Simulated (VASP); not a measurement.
# A VASP study of CrPbO3 (PBEsol + U): structure first, properties next, part 8 of 9

What structure and properties does PBEsol + U give CrPbO3, and how near are they to the measured ones? The start is a computed cell from the Materials Project.

VASP 6.6.1, plane waves and PAW; the level of theory is named at each step.

Still holding for the runs below: The magnetic order is the lowest of the few collinear ones that converged above; longer or canted patterns were not tried. Experiment finds antiferromagnetic order in this phase (below 200 K, arxiv:2410.11649), so this ferromagnetic run describes another state.

So far, largest spin moment in the PAW sphere (μB): step 2 (magnetic order: ferromagnetic) 2.52; step 3 (magnetic order: antiferromagnetic, q = (0, 0, 1/2)) 2.48; step 4 (magnetic order: antiferromagnetic, q = (1/2, 1/2, 1/2)) 2.56; step 5 (magnetic order: antiferromagnetic, q = (1/2, 1/2, 0)) 2.55; step 7 (full relaxation (PBEsol + U)) 2.47. The relaxed cell has a = 3.861 Å (conventional setting).

### Step 11. Density of states (PBEsol + U)

Level of this step: PBEsol, DFT+U (Cr d 4 eV), spin-polarised from a ferromagnetic start; plane waves and PAW (Cr_pv, Pb_d, O) (VASP).

Here the states are counted by energy and projected on the atoms. The mesh is finer than in the run before.

INCAR reads:

```
SYSTEM = CrPbO3
PREC = Accurate
ENCUT = 520
EDIFF = 1E-06
NELM = 100
ISMEAR = -5
SIGMA = 0.05
LREAL = .FALSE.
ALGO = Normal
GGA = PS
NBANDS = 41
ISPIN = 2
MAGMOM = 2.472 -0.061 -0.147 -0.147 -0.147
LDAU = .TRUE.
LDAUTYPE = 2
LDAUL = 2 -1 -1
LDAUU = 4 0 0
LDAUJ = 0 0 0
LDAUPRINT = 1
LASPH = .TRUE.
LMAXMIX = 4
LORBIT = 11
LWAVE = .FALSE.
LCHARG = .FALSE.
KPAR = 8
NEDOS = 2001
```

POSCAR reads:

```
CrPbO3
1.0
    3.8606392452      0.0000000000      0.0000000000
    0.0000000000      3.8606392452      0.0000000000
    0.0000000000      0.0000000000      3.8606392452
Cr Pb O
1 1 3
Direct
    0.0000000000      0.0000000000      0.0000000000
    0.5000000000      0.5000000000      0.5000000000
    0.0000000000      0.0000000000      0.5000000000
    0.0000000000      0.5000000000      0.0000000000
    0.5000000000      0.0000000000      0.0000000000
```

KPOINTS reads:

```
Automatic mesh
0
Gamma
10 10 10
0 0 0
```

PAW data sets: Cr_pv, Pb_d and O (PBE family, release 64).

Run with:

```sh
mpirun -np 8 vasp_std
```

Log:

```text
[... set-up lines as in an earlier step ...]
 entering main loop
       N       E                     dE             d eps       ncg     rms          rms(c)
DAV:   1     0.527063246411E+03    0.52706E+03   -0.21009E+04  9312   0.130E+03
DAV:   2     0.101958935267E+02   -0.51687E+03   -0.46962E+03  9442   0.392E+02
DAV:   3    -0.419390748490E+02   -0.52135E+02   -0.50490E+02 10435   0.133E+02
DAV:   4    -0.433901714868E+02   -0.14511E+01   -0.14456E+01 11058   0.228E+01
DAV:   5    -0.434217979483E+02   -0.31626E-01   -0.31614E-01 11703   0.364E+00    0.295E+01
DAV:   6    -0.397954768647E+02    0.36263E+01   -0.61565E+01 10994   0.512E+01    0.358E+01
DAV:   7    -0.352472720732E+02    0.45482E+01   -0.53434E+01 10164   0.532E+01    0.136E+01
DAV:   8    -0.344381340641E+02    0.80914E+00   -0.22558E+00 10621   0.926E+00    0.441E+00
DAV:   9    -0.343843642286E+02    0.53770E-01   -0.12707E+00 10825   0.571E+00    0.241E+00
DAV:  10    -0.343958239306E+02   -0.11460E-01   -0.17595E-01 11702   0.223E+00    0.161E+00
DAV:  11    -0.343934649506E+02    0.23590E-02   -0.24063E-02 12541   0.103E+00    0.597E-01
DAV:  12    -0.343950898598E+02   -0.16249E-02   -0.18355E-02 11139   0.764E-01    0.162E-01
DAV:  13    -0.343955083885E+02   -0.41853E-03   -0.14032E-03 10600   0.193E-01    0.104E-01
DAV:  14    -0.343955807007E+02   -0.72312E-04   -0.14359E-04 10983   0.879E-02    0.473E-02
DAV:  15    -0.343955985560E+02   -0.17855E-04   -0.37013E-05 12012   0.385E-02    0.236E-02
DAV:  16    -0.343955973718E+02    0.11841E-05   -0.11168E-05 10232   0.159E-02    0.750E-03
DAV:  17    -0.343955953786E+02    0.19932E-05   -0.21006E-06  6860   0.936E-03    0.220E-03
DAV:  18    -0.343955957973E+02   -0.41869E-06   -0.26092E-07  5224   0.293E-03
   1 F= -.34395596E+02 E0= -.34395596E+02  d E =0.000000E+00  mag=     2.0019
 -----------------------------------------------------------------------------
|                                                                             |
|           W    W    AA    RRRRR   N    N  II  N    N   GGGG   !!!           |
|           W    W   A  A   R    R  NN   N  II  NN   N  G    G  !!!           |
|           W    W  A    A  R    R  N N  N  II  N N  N  G       !!!           |
|           W WW W  AAAAAA  RRRRR   N  N N  II  N  N N  G  GGG   !            |
|           WW  WW  A    A  R   R   N   NN  II  N   NN  G    G                |
|           W    W  A    A  R    R  N    N  II  N    N   GGGG   !!!           |
|                                                                             |
|     Tetrahedron method does not include variations of the Fermi             |
|     occupations, so forces and stress will be inaccurate. We suggest        |
|     using a different smearing scheme ISMEAR = 1 or 2 for metals in         |
|     relaxations.                                                            |
|                                                                             |
 -----------------------------------------------------------------------------
```

It took 39 s on 8 MPI ranks of AMD EPYC 7R43, shared host; peak memory 2.6 GiB; 5 min of CPU time.

OUTCAR, selected parts (step 11):

```text
   k-points           NKPTS =     56   k-points in BZ     NKDIM =     56   number of bands    NBANDS=     41

   NELECT =      44.0000    total number of electrons

atom =   1  type =  1  l = 2

 onsite density matrix

spin component  1

  0.8469 -0.0000 -0.0000 -0.0000  0.0000
 -0.0000  0.8469  0.0000 -0.0000  0.0000
 -0.0000  0.0000  0.3492  0.0000  0.0000
 -0.0000 -0.0000  0.0000  0.8469  0.0000
  0.0000  0.0000  0.0000  0.0000  0.3492

spin component  2

  0.0835  0.0000  0.0000  0.0000 -0.0000
  0.0000  0.0835 -0.0000  0.0000  0.0000
  0.0000 -0.0000  0.2706 -0.0000 -0.0000
  0.0000  0.0000 -0.0000  0.0835 -0.0000
 -0.0000  0.0000 -0.0000 -0.0000  0.2706

 occupancies and eigenvectors

  o =  0.0835  v =  0.0000  0.0000  0.0000  0.0000  0.0000  0.9948 -0.0204 -0.0000  0.0999  0.0000      0.0000  0.0000  0.0000  0.0000  0.0000  0.0000  0.0000  0.0000  0.0000  0.0000
  o =  0.0835  v =  0.0000  0.0000  0.0000  0.0000  0.0000  0.1009  0.0541  0.0000 -0.9934 -0.0000      0.0000  0.0000  0.0000  0.0000  0.0000  0.0000  0.0000  0.0000  0.0000  0.0000
  o =  0.0835  v =  0.0000  0.0000  0.0000  0.0000  0.0000 -0.0149 -0.9983  0.0000 -0.0559 -0.0000      0.0000  0.0000  0.0000  0.0000  0.0000  0.0000  0.0000  0.0000  0.0000  0.0000
  o =  0.2706  v =  0.0000  0.0000  0.0000  0.0000  0.0000 -0.0000 -0.0000 -0.9971 -0.0000 -0.0760      0.0000  0.0000  0.0000  0.0000  0.0000  0.0000  0.0000  0.0000  0.0000  0.0000
  o =  0.2706  v =  0.0000  0.0000  0.0000  0.0000  0.0000  0.0000  0.0000  0.0760 -0.0000 -0.9971      0.0000  0.0000  0.0000  0.0000  0.0000  0.0000  0.0000  0.0000  0.0000  0.0000
  o =  0.3492  v =  0.0000 -0.0000  0.0122 -0.0000 -0.9999  0.0000  0.0000  0.0000  0.0000  0.0000      0.0000  0.0000  0.0000  0.0000  0.0000  0.0000  0.0000  0.0000  0.0000  0.0000
  o =  0.3492  v =  0.0000  0.0000 -0.9999  0.0000 -0.0122  0.0000  0.0000  0.0000  0.0000  0.0000      0.0000  0.0000  0.0000  0.0000  0.0000  0.0000  0.0000  0.0000  0.0000  0.0000
  o =  0.8469  v =  0.0000  0.7434  0.0000 -0.6689  0.0000  0.0000  0.0000  0.0000  0.0000  0.0000      0.0000  0.0000  0.0000  0.0000  0.0000  0.0000  0.0000  0.0000  0.0000  0.0000
  o =  0.8469  v =  0.0000  0.6689  0.0000  0.7434 -0.0000  0.0000  0.0000  0.0000  0.0000  0.0000      0.0000  0.0000  0.0000  0.0000  0.0000  0.0000  0.0000  0.0000  0.0000  0.0000
  o =  0.8469  v =  1.0000  0.0000  0.0000  0.0000  0.0000  0.0000  0.0000  0.0000  0.0000  0.0000      0.0000  0.0000  0.0000  0.0000  0.0000  0.0000  0.0000  0.0000  0.0000  0.0000

 E-fermi :   6.5212

 spin component 1
 k-point     1 :       0.0000    0.0000    0.0000
  band No.  band energies     occupation
    ...
     20       5.0344      1.00000
     21       5.0344      1.00000
     22       5.4507      1.00000
     23       5.4507      1.00000
     24       5.4507      1.00000
     25       8.1246      0.00000
     26       8.1250      0.00000
     27      11.7366      0.00000
     28      14.6134      0.00000
     29      14.6134      0.00000
    ...

 k-point     2 :       0.1000    0.0000    0.0000
  band No.  band energies     occupation
    ...
     20       5.1954      1.00000
     21       5.1954      1.00000
     22       5.2230      1.00000
     23       5.5298      1.00000
     24       5.5299      1.00000
     25       8.1249      0.00000
     26       8.5014      0.00000
     27      11.7366      0.00000
     28      13.8180      0.00000
     29      14.4673      0.00000
    ...

  Total       -0.0516248     -0.0516248     -0.0516248      0.0000000      0.0000000      0.0000000
  in kB       -1.4374454     -1.4374454     -1.4374454      0.0000000      0.0000000      0.0000000
  external PRESSURE =      -1.4374454 kB  Pullay stress =       0.0000000 kB

  FREE ENERGIE OF THE ION-ELECTRON SYSTEM (eV)
  ---------------------------------------------------
  free  energy   TOTEN  =       -34.3955957973 eV

  energy  without entropy=      -34.3955957973  energy(sigma->0) =      -34.39559580

 magnetization (x)
# of ion       s       p       d       tot
------------------------------------------
    1        0.009   0.019   2.443   2.471
    2       -0.076   0.016  -0.003  -0.063
    3       -0.004  -0.141   0.000  -0.145
    4       -0.004  -0.141   0.000  -0.145
    5       -0.004  -0.141   0.000  -0.145
--------------------------------------------------
tot         -0.079  -0.390   2.440   1.971

[... 7 parts as in an earlier step ...]

[... 15 further parts left out ...]
```

With tetrahedra the forces and stress of a metal are not exact derivatives of the energy.

Numbers from this step:

| Item | Value |
| --- | --- |
| electronic steps | 18 |
| irreducible k points | 56 |
| free energy (TOTEN) | -34.40 eV |
| Fermi energy | 6.521 eV |
| pressure | -0.1437 GPa |
| moment of the cell, from the last line of the log | 2.002 μB |
| DOS at the Fermi level | 2.426 states/eV/cell |

The density of states has structure finer than the step of the table below, so its rows give means over 1 eV, whole bins alone (the curve runs from -12.0 to 7.90 eV). Peaks (eV: height): total up -4.5: 3.74, -1.2: 3.19, -0.6: 3.58, 5.2: 9.94; total down -4.4: 3.58, -1.6: 3.10, -1.3: 4.07, 4.2: 4.84; O p up -4.5: 1.59, -3.5: 1.08, -1.2: 1.89, -0.6: 1.71; O p down -4.4: 1.81, -1.6: 2.08, -1.3: 2.78, -0.6: 1.60; Cr d up -4.7: 0.912, -3.5: 0.919, -0.5: 1.12, -0.1: 1.35.

States under -12.0 eV and over 7.9 eV are left out; left out, since it exceeds the total: Cr s up. The density of states by energy, zero at the Fermi level; means over each step; 7 of 14 lines; values in states/eV/cell:

| energy (eV) | total up | total down | O p up | O p down | Cr d up | Cr d down | Pb s up |
| --- | --- | --- | --- | --- | --- | --- | --- |
| -9 | 0 | 0 | 0 | 0 | 0 | 0 | 0 |
| -8 | 0.572 | 0.406 | 0.0828 | 0.0584 | 0.0398 | 0.00874 | 0.242 |
| -7 | 0.408 | 0.574 | 0.0558 | 0.0789 | 0.0182 | 0.00864 | 0.183 |
| -6 | 0.313 | 0.0638 | 0.112 | 0.0241 | 0.0613 | 0.00118 | 0.0104 |
| -5 | 2.07 | 1.15 | 0.859 | 0.573 | 0.565 | 0.137 | 0.0134 |
| -4 | 2.11 | 2.36 | 0.827 | 1.22 | 0.613 | 0.309 | 0.0658 |
| -3 | 1.58 | 1.31 | 0.490 | 0.722 | 0.643 | 0.109 | 0.0871 |
| -2 | 0.939 | 1.74 | 0.442 | 1.08 | 0.189 | 0.0909 | 0.0266 |
| -1 | 2.47 | 2.26 | 1.37 | 1.50 | 0.441 | 0.0476 | 0.0427 |
| 0 | 2.18 | 0.138 | 0.916 | 0.0772 | 0.815 | 0.00282 | 0.0503 |
| 1 | 0.374 | 0 | 0.157 | 0 | 0.120 | 0 | 0.0394 |
| 2 | 0.401 | 0 | 0.0322 | 0 | 0.326 | 0 | 1.8e-4 |
| 3 | 0.544 | 0.512 | 0.0783 | 0.0182 | 0.375 | 0.386 | 5.0e-4 |
| 4 | 0.706 | 2.92 | 0.136 | 0.228 | 0.299 | 2.12 | 0.00204 |
| 5 | 2.08 | 1.54 | 0.253 | 0.199 | 0.320 | 0.848 | 0.00504 |
| 6 | 1.29 | 1.83 | 0.291 | 0.382 | 0.0742 | 0.477 | 0.00245 |
| 7 | 0.944 | 1.18 | 0.211 | 0.264 | 0.00292 | 0.207 | 0.00103 |

The finer mesh and the other smearing move the Fermi level by -0.00 eV from the 7×7×7 run, a small shift, which tests the Fermi level alone. Of the states within 0.3 eV of the Fermi level, the largest shares in the PAW spheres are O p 40 % and Cr d 40 %. The rest lies in smaller channels or between the spheres.

### Step 12. Core-level energies (PBEsol + U)

Core levels shift with the potential at each site, so they tell like atoms on unlike sites apart.

INCAR: that of step 11 with these lines changed.

```diff
@@ -5,3 +5,3 @@
 NELM = 100
-ISMEAR = -5
+ISMEAR = 0
 SIGMA = 0.05
@@ -10,3 +10,3 @@
 GGA = PS
-NBANDS = 41
+NBANDS = 32
 ISPIN = 2
@@ -25,2 +25,2 @@
 KPAR = 8
-NEDOS = 2001
+ICORELEVEL = 1
```

POSCAR is that of step 11.

KPOINTS reads:

```
Automatic mesh
0
Gamma
7 7 7
0 0 0
```

Run with:

```sh
mpirun -np 8 vasp_std
```

Log:

```text
[... set-up lines as in an earlier step ...]
 entering main loop
       N       E                     dE             d eps       ncg     rms          rms(c)
DAV:   1     0.533669769965E+03    0.53367E+03   -0.22546E+04  2576   0.166E+03
DAV:   2     0.109392921785E+02   -0.52273E+03   -0.48294E+03  2752   0.472E+02
DAV:   3    -0.416218453315E+02   -0.52561E+02   -0.51171E+02  3112   0.162E+02
DAV:   4    -0.433545486087E+02   -0.17327E+01   -0.17261E+01  3024   0.309E+01
DAV:   5    -0.434182178323E+02   -0.63669E-01   -0.63651E-01  3392   0.613E+00    0.297E+01
DAV:   6    -0.403570263478E+02    0.30612E+01   -0.90377E+01  3208   0.663E+01    0.369E+01
DAV:   7    -0.351885021866E+02    0.51685E+01   -0.66338E+01  2840   0.707E+01    0.131E+01
DAV:   8    -0.344591995301E+02    0.72930E+00   -0.33973E+00  2888   0.130E+01    0.458E+00
DAV:   9    -0.343716456520E+02    0.87554E-01   -0.13976E+00  3280   0.749E+00    0.243E+00
DAV:  10    -0.343942439947E+02   -0.22598E-01   -0.20176E-01  3256   0.288E+00    0.169E+00
DAV:  11    -0.343923026162E+02    0.19414E-02   -0.27246E-02  3440   0.119E+00    0.707E-01
DAV:  12    -0.343939923007E+02   -0.16897E-02   -0.26932E-02  3184   0.115E+00    0.248E-01
DAV:  13    -0.343943830258E+02   -0.39073E-03   -0.17769E-03  3104   0.325E-01    0.109E-01
DAV:  14    -0.343944954770E+02   -0.11245E-03   -0.23796E-04  3224   0.118E-01    0.428E-02
DAV:  15    -0.343945132709E+02   -0.17794E-04   -0.73562E-05  3280   0.554E-02    0.359E-02
DAV:  16    -0.343945244535E+02   -0.11183E-04   -0.53708E-05  3064   0.496E-02    0.614E-03
DAV:  17    -0.343945247544E+02   -0.30089E-06   -0.22788E-06  2448   0.118E-02
   1 F= -.34394525E+02 E0= -.34393089E+02  d E =-.287156E-02  mag=     2.0000
```

Wall time 16 s (8 MPI ranks); peak memory 1.6 GiB; 2.1 min of CPU time.

Parts of OUTCAR (step 12):

```text
   NELECT =      44.0000    total number of electrons

atom =   1  type =  1  l = 2

 onsite density matrix

spin component  1

  0.8472 -0.0000 -0.0000  0.0000 -0.0000
 -0.0000  0.8472 -0.0000  0.0000  0.0000
 -0.0000 -0.0000  0.3490 -0.0000  0.0000
  0.0000  0.0000 -0.0000  0.8472 -0.0000
 -0.0000  0.0000  0.0000 -0.0000  0.3490

spin component  2

  0.0834  0.0000  0.0000 -0.0000  0.0000
  0.0000  0.0834  0.0000 -0.0000 -0.0000
  0.0000  0.0000  0.2705  0.0000  0.0000
 -0.0000 -0.0000  0.0000  0.0834  0.0000
  0.0000 -0.0000  0.0000  0.0000  0.2705

 occupancies and eigenvectors

  o =  0.0834  v =  0.0000  0.0000  0.0000  0.0000  0.0000 -0.0737 -0.0404  0.0000 -0.9965  0.0000      0.0000  0.0000  0.0000  0.0000  0.0000  0.0000  0.0000  0.0000  0.0000  0.0000
  o =  0.0834  v =  0.0000  0.0000  0.0000  0.0000  0.0000 -0.0957  0.9949  0.0000 -0.0333  0.0000      0.0000  0.0000  0.0000  0.0000  0.0000  0.0000  0.0000  0.0000  0.0000  0.0000
  o =  0.0834  v =  0.0000  0.0000  0.0000  0.0000  0.0000  0.9927  0.0929 -0.0000 -0.0772 -0.0000      0.0000  0.0000  0.0000  0.0000  0.0000  0.0000  0.0000  0.0000  0.0000  0.0000
  o =  0.2705  v =  0.0000  0.0000  0.0000  0.0000  0.0000  0.0000 -0.0000 -0.2137  0.0000  0.9769      0.0000  0.0000  0.0000  0.0000  0.0000  0.0000  0.0000  0.0000  0.0000  0.0000
  o =  0.2705  v =  0.0000  0.0000  0.0000  0.0000  0.0000 -0.0000  0.0000 -0.9769 -0.0000 -0.2137      0.0000  0.0000  0.0000  0.0000  0.0000  0.0000  0.0000  0.0000  0.0000  0.0000
  o =  0.3490  v =  0.0000  0.0000 -0.0827  0.0000  0.9966  0.0000  0.0000  0.0000  0.0000  0.0000      0.0000  0.0000  0.0000  0.0000  0.0000  0.0000  0.0000  0.0000  0.0000  0.0000
  o =  0.3490  v = -0.0000 -0.0000 -0.9966 -0.0000 -0.0827  0.0000  0.0000  0.0000  0.0000  0.0000      0.0000  0.0000  0.0000  0.0000  0.0000  0.0000  0.0000  0.0000  0.0000  0.0000
  o =  0.8472  v = -0.9988 -0.0304  0.0000  0.0386  0.0000  0.0000  0.0000  0.0000  0.0000  0.0000      0.0000  0.0000  0.0000  0.0000  0.0000  0.0000  0.0000  0.0000  0.0000  0.0000
  o =  0.8472  v = -0.0236  0.9857 -0.0000  0.1666 -0.0000  0.0000  0.0000  0.0000  0.0000  0.0000      0.0000  0.0000  0.0000  0.0000  0.0000  0.0000  0.0000  0.0000  0.0000  0.0000
  o =  0.8472  v =  0.0431 -0.1655 -0.0000  0.9853 -0.0000  0.0000  0.0000  0.0000  0.0000  0.0000      0.0000  0.0000  0.0000  0.0000  0.0000  0.0000  0.0000  0.0000  0.0000  0.0000

 the core state eigenenergies are
   1-  1s  -5872.2009  2s   -659.6922  2p   -553.1572  3s    -65.1423
   2-  1s -88079.6730  2s -15741.1446  2p -13495.9087  3s  -3769.4000  3p  -3125.9378
       3d  -2470.9871  4s   -843.9347  4p   -633.1427  4d   -389.5300  4f   -120.5627
       5s   -131.7546  5p    -73.4625
   3-  1s   -498.5938
   4-  1s   -498.5938
   5-  1s   -498.5938

 E-fermi :   6.5217

 spin component 1
 k-point     1 :       0.0000    0.0000    0.0000
  band No.  band energies     occupation
    ...
     20       5.0328      1.00000
     21       5.0328      1.00000
     22       5.4481      1.00000
     23       5.4481      1.00000
     24       5.4481      1.00000
     25       8.1243      0.00000
     26       8.1247      0.00000
     27      11.7352      0.00000
     28      14.6143      0.00000
     29      14.6143      0.00000
    ...

 k-point     2 :       0.1429    0.0000    0.0000
  band No.  band energies     occupation
    ...
     20       5.1173      1.00000
     21       5.2790      1.00000
     22       5.2791      1.00000
     23       5.6303      1.00000
     24       5.6303      1.00000
     25       8.1246      0.00000
     26       8.7983      0.00000
     27      11.7353      0.00000
     28      13.2575      0.00000
     29      14.3304      0.00000
    ...

  Total       -0.0236181     -0.0236181     -0.0236181      0.0000000     -0.0000000      0.0000000
  in kB       -0.6576246     -0.6576246     -0.6576246      0.0000000     -0.0000000      0.0000000
  external PRESSURE =      -0.6576246 kB  Pullay stress =       0.0000000 kB

  FREE ENERGIE OF THE ION-ELECTRON SYSTEM (eV)
  ---------------------------------------------------
  free  energy   TOTEN  =       -34.3945247544 eV

  energy  without entropy=      -34.3916531906  energy(sigma->0) =      -34.39308897

[... 15 parts as in an earlier step ...]

[... 8 further parts left out ...]
```

These are scalar-relativistic Kohn-Sham levels of the ground state, with no core hole, so they are not binding energies.

This step gave:

```
electronic steps                                  : 17
bands                                             : 32
irreducible k points                              : 20
free energy (TOTEN)                               : -34.39 eV
Fermi energy                                      : 6.522 eV
pressure                                          : -0.06576 GPa
moment of the cell, from the last line of the log : 2 μB
```

Kohn-Sham core levels. Core levels, by row:

| atom | shell | level below the Fermi level (eV) |
| --- | --- | --- |
| Cr1 | 1s | 5879 |
| Cr1 | 2s | 666.2 |
| Cr1 | 2p | 559.7 |
| Cr1 | 3s | 71.66 |
| Pb2 | 1s | 88086 |
| Pb2 | 2s | 15748 |
| Pb2 | 2p | 13502 |
| Pb2 | 3s | 3776 |
| Pb2 | 3p | 3132 |
| Pb2 | 3d | 2478 |
| Pb2 | 4s | 850.5 |
| Pb2 | 4p | 639.7 |
| Pb2 | 4d | 396.1 |
| Pb2 | 4f | 127.1 |
| Pb2 | 5s | 138.3 |
| Pb2 | 5p | 79.98 |
| O3 | 1s | 505.1 |
| O4 | 1s | 505.1 |
| O5 | 1s | 505.1 |

Atoms of one element give levels within 0.1 eV of each other.

[end of part 8 of 9]

[Lines on the potential files, build, host, timing and source positions are cut from VASP's logs without a mark.]

[Logs are printed without paths, hosts, clocks, repeated set-up lines and the standing remarks that a program may print on its own settings, such as how far it seeks lower states.]

[Hosts, paths, dates, database ids (printed as entryN), source tags and the programs' standing remarks are cut or masked in the printed files.]

[A measured line is paired with the nearest computed mode of its activity, which favours agreement.]

[In band tables of VASP the shares of atoms and orbitals are scaled to a sum of 1 inside the atoms' spheres.]
